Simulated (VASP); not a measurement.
# BePd (Pm-3m) in VASP: notebook

BePd is run at these levels: PBEsol; tasks: single point.

Everything below comes from runs of VASP 6.6.1. Logs are shortened: lines on timing, memory, paths and dates and some standing lists are left out, and cuts for length are marked.

### 1 The cell of the first run

The structure is cubic, space group Pm-3m (No. 221). Conventional cell: a = 2.813 Å, b = 2.813 Å, c = 2.813 Å, α = 90.00°, β = 90.00°, γ = 90.00°. Be (site symmetry m-3m) has 8 Pd at 2.44 Å and 6 Be at 2.81 Å within 3.2 Å. Within 3.2 Å of Pd (site symmetry m-3m) lie 8 Be at 2.44 Å and 6 Pd at 2.81 Å.

### 2 Single point, PBEsol

File INCAR:

```
SYSTEM = BePd
PREC     = Accurate       ! precision mode
ENCUT    = 520            ! plane-wave cutoff, eV
EDIFF    = 1E-6           ! SCF threshold, eV
ISMEAR   = 0              ! smearing method
SIGMA    = 0.15           ! smearing width, eV
LREAL    = .FALSE.        ! projectors in reciprocal space
LASPH    = .TRUE.         ! aspherical terms in the spheres
NELM     = 100            ! most SCF steps
ALGO     = Normal         ! electronic algorithm
ISIF     = 2              ! what is computed and relaxed
LWAVE    = .FALSE.        ! write WAVECAR
LCHARG   = .FALSE.        ! write CHGCAR
GGA      = PS             ! functional
NBANDS   = 13             ! bands
```

File KPOINTS:

```
Automatic mesh
0
G
  16 16 16
  0 0 0
```

File POSCAR:

```
BePd
1.0
    2.8130000000      0.0000000000      0.0000000000
    0.0000000000      2.8130000000      0.0000000000
    0.0000000000      0.0000000000      2.8130000000
Be Pd
1 1
Direct
    0.0000000000      0.0000000000      0.0000000000
    0.5000000000      0.5000000000      0.5000000000
```

Potentials or basis: VASP PAW PBE potentials, release 64 (Be, Pd).

The run is started by

```bash
> cat potpaw_PBE.64/Be/POTCAR potpaw_PBE.64/Pd/POTCAR > POTCAR
> mpirun -np 1 vasp_std > vasp.out
```

OUTCAR:

```text
SYSTEM = BePd
   PREC = Accurate
   ENCUT = 520
   EDIFF = 1E-6
   ISMEAR = 0
   LREAL = .FALSE.
   LASPH = .TRUE.
   NELM = 100
   ISIF = 2
   GGA = PS

 ion  position               nearest neighbor table
   1  0.000  0.000  0.000-   2 2.44   2 2.44   2 2.44   2 2.44   2 2.44   2 2.44   2 2.44   2 2.44

   2  0.500  0.500  0.500-   1 2.44   1 2.44   1 2.44   1 2.44   1 2.44   1 2.44   1 2.44   1 2.44

  LATTYP: Found a simple cubic cell.
 ALAT       =     2.8130000000

  Lattice vectors:

 A1 = (   2.8130000000,   0.0000000000,   0.0000000000)
 A2 = (   0.0000000000,   2.8130000000,   0.0000000000)
 A3 = (   0.0000000000,   0.0000000000,   2.8130000000)

Analysis of symmetry for initial positions (statically):
=====================================================================
 Subroutine PRICEL returns:
 Original cell was already a primitive cell.

 Routine SETGRP: Setting up the symmetry group for a
 simple cubic supercell.

 Subroutine GETGRP returns: Found 48 space group operations
 (whereof 48 operations were pure point group operations)
 out of a pool of 48 trial point group operations.

The static configuration has the point symmetry O_h .

Analysis of symmetry for dynamics (positions and initial velocities):
=====================================================================
 Subroutine PRICEL returns:
 Original cell was already a primitive cell.

 Routine SETGRP: Setting up the symmetry group for a
 simple cubic supercell.

 Subroutine GETGRP returns: Found 48 space group operations
 (whereof 48 operations were pure point group operations)
 out of a pool of 48 trial point group operations.

The dynamic configuration has the point symmetry O_h .

 Subroutine INISYM returns: Found 48 space group operations
 (whereof 48 operations are pure point group operations),
 and found     1 'primitive' translations

----------------------------------------------------------------------------------------

                                     Primitive cell

  volume of cell :      22.2592

  direct lattice vectors                    reciprocal lattice vectors
     2.813000000  0.000000000  0.000000000     0.355492357  0.000000000  0.000000000
     0.000000000  2.813000000  0.000000000     0.000000000  0.355492357  0.000000000
     0.000000000  0.000000000  2.813000000     0.000000000  0.000000000  0.355492357

  length of vectors
     2.813000000  2.813000000  2.813000000     0.355492357  0.355492357  0.355492357

  position of ions in fractional coordinates (direct lattice)
     0.000000000  0.000000000  0.000000000
     0.500000000  0.500000000  0.500000000

[... 82 lines left out ...]
   ISIF   =      2    stress and relaxation
   ISYM   =      2    0-nonsym 1-usesym 2-fastsym
   POTIM  = 0.5000    time-step for ionic-motion
   TEBEG  =    0.0;   TEEND  =   0.0 temperature during run
   PSTRESS=    0.0 pullay stress
   NELECT =      12.0000    total number of electrons
   NUPDOWN=      -1.0000    fix difference up-down
   EMIN   =  10.00;   EMAX   =-10.00  energy-range for DOS
   EFERMI =   0.00;   METHOD = LEGACY
   ISMEAR =     0;   SIGMA  =   0.15  broadening in eV -4-tet -1-fermi 0-gaus
   EFERMI_NEDOS =   21; number of points for ismear=-14 and -15
   IALGO  =     38    algorithm
   IMIX   =      4    mixing-type and parameters
     AMIX     =   0.40;   BMIX     =  1.00
     AMIX_MAG =   1.60;   BMIX_MAG =  1.00
  volume/ion in A,a.u.               =      11.13        75.11
  Fermi-wavevector in a.u.,A,eV,Ry     =   1.332393  2.517857 24.154012  1.775270
  Thomas-Fermi vector in A             =   2.461331
   LORBIT       =      0    0 simple, 1 ext, 2 COOP (PROOUT), +10 PAW based schemes
   GGA     = PS    functional components
   LHFCALC =     F    Hartree Fock is set to
   AEXX    =    0.0000 exact exchange contribution
   IVDW    =     0    specifies the selected vdW correction
   LEPSILON=     F    determine dielectric tensor
   LRPA    =     F    only Hartree local field effects (RPA)
 non-spin polarized calculation
 Gauss-broadening in eV      SIGMA  =   0.15
  energy-cutoff  :      520.00
  volume of cell :       22.26
 maximum number of plane-waves:       624
 NGX is ok and might be reduce to    24
   NGX = 11   NGY = 11   NGZ = 11

 number of electron      12.0000003 magnetization

 Free energy of the ion-electron system (eV)
  ---------------------------------------------------
  ext. energy  EPLUGINS =         0.00000000
  ---------------------------------------------------
  free energy    TOTEN  =       -11.21145118 eV

  energy without entropy =      -11.20205893  energy(sigma->0) =      -11.20675506

 E-fermi :   9.7931     XC(G=0): -12.5041

 val. band max:        9.7856349684   @ k =   0.5000   0.1250   0.1250
 cond. band min:       9.7981692685   @ k =   0.5000   0.3750   0.1875
 fundamental gap:      0.0125343001
 Fermi energy:         9.7931419677

 k-point     1 :       0.0000    0.0000    0.0000
  band No.  band energies     occupation
      1       0.0971      2.00000
      2       4.1836      2.00000
      3       4.1836      2.00000
      4       7.4607      2.00000
      5       7.4607      2.00000
      6       7.4607      2.00000
      7      15.1661      0.00000
      8      15.1661      0.00000
      9      15.1661      0.00000
     10      24.0607      0.00000
     11      24.0607      0.00000
     12      26.5968      0.00000
     13      33.2736      0.00000
[... 354 lines left out ...]
  band No.  band energies     occupation
      1       3.0921      2.00000
      2       4.4569      2.00000
      3       4.8573      2.00000
      4       5.9828      2.00000
      5       6.5224      2.00000
      6       7.4130      2.00000
      7       9.7471      1.33561
      8      18.4551      0.00000
      9      19.8199      0.00000
     10      21.6495      0.00000
     11      23.0010      0.00000
     12      25.1347      0.00000
     13      26.0183      0.00000

 [... further k-points ...]
[... 5 lines left out ...]
  --------------------------------------------------------------------------------------
  -------------------------------------------------------------------------------------
  Total       -0.4008001     -0.4008001     -0.4008001     -0.0000000      0.0000000      0.0000000
  in kB      -28.8488992    -28.8488992    -28.8488992     -0.0000000      0.0000000      0.0000000
  external PRESSURE =     -28.8488992 kB  Pullay stress =       0.0000000 kB

 VOLUME and BASIS-vectors are now :
 -----------------------------------------------------------------------------
  energy-cutoff  :      520.00
  volume of cell :       22.26
      direct lattice vectors                 reciprocal lattice vectors
     2.813000000  0.000000000  0.000000000     0.355492357  0.000000000  0.000000000
     0.000000000  2.813000000  0.000000000     0.000000000  0.355492357  0.000000000
     0.000000000  0.000000000  2.813000000     0.000000000  0.000000000  0.355492357

 POSITION                                       TOTAL-FORCE (eV/Angst)
 -----------------------------------------------------------------------------------
      0.00000      0.00000      0.00000         0.000000      0.000000      0.000000
      1.40650      1.40650      1.40650         0.000000      0.000000      0.000000
 -----------------------------------------------------------------------------------
    total drift:                                0.000000     -0.000000     -0.000000

  FREE ENERGIE OF THE ION-ELECTRON SYSTEM (eV)
  ---------------------------------------------------
  free  energy   TOTEN  =       -11.2114511769 eV

  energy  without entropy=      -11.2020589344  energy(sigma->0) =      -11.20675506
```

It took 52 s on 1 thread of Intel Xeon 8259CL, shared host; peak memory 0.18 GiB.

Results:

```yaml
Free_energy: -11.2115 eV
Pressure: -2.9 GPa
Band_gap_on_the_k_mesh: zero (bands 6 and 7 overlap by 6.06 eV)
```

Caveat: the PAW data sets were made with another functional, which shifts forces and pressure a little.

### 3 Single point, PBEsol

File INCAR:

```
ALGO     = Fast           # electronic algorithm
EDIFF    = 1E-7           # SCF threshold, eV
ENCUT    = 520            # plane-wave cutoff, eV
GGA      = PS             # functional
ISIF     = 2              # what is computed and relaxed
ISMEAR   = 0              # smearing method
LASPH    = T              # aspherical terms in the spheres
LCHARG   = F              # write CHGCAR
LREAL    = F              # projectors in reciprocal space
LWAVE    = F              # write WAVECAR
NBANDS   = 13             # bands
NELM     = 100            # most SCF steps
PREC     = Accurate       # precision mode
SIGMA    = 0.15           # smearing width, eV
```

File KPOINTS:

```
k-points
0
Gamma
  18 18 18
```

POSCAR is that of step 2.

Potentials or basis: VASP PAW PBE potentials, release 64 (Be, Pd).

The run is started by

```bash
> cat potpaw_PBE.64/Be/POTCAR potpaw_PBE.64/Pd/POTCAR > POTCAR
> mpirun -np 1 vasp_std > vasp.out
```

Wall time 82 s (1 thread of Intel Xeon 8259CL, shared host); peak memory 0.19 GiB.

The run converged. Its results:

```
Free energy            : -11.2112 eV
Pressure               : -2.9 GPa
Band gap on the k mesh : zero (bands 6 and 7 overlap by 6.11 eV)
```

Levels at points of the mesh, in eV from the Fermi level:
```csv
k point,band 4,band 5,band 6,band 7,band 8,band 9
"(0.00, 0.00, 0.00)",-2.34,-2.34,-2.34,5.37,5.37,5.37
"(0.50, 0.00, 0.00)",-3.89,-3.89,-2.19,-0.03,10.23,10.23
"(0.50, 0.50, 0.00)",-3.35,-1.87,-1.87,-1.30,5.44,6.05
"(0.50, 0.50, 0.50)",-1.22,-1.22,4.76,5.56,5.56,5.56
```

Caveat: the PAW data sets were made with another functional, which shifts forces and pressure a little.
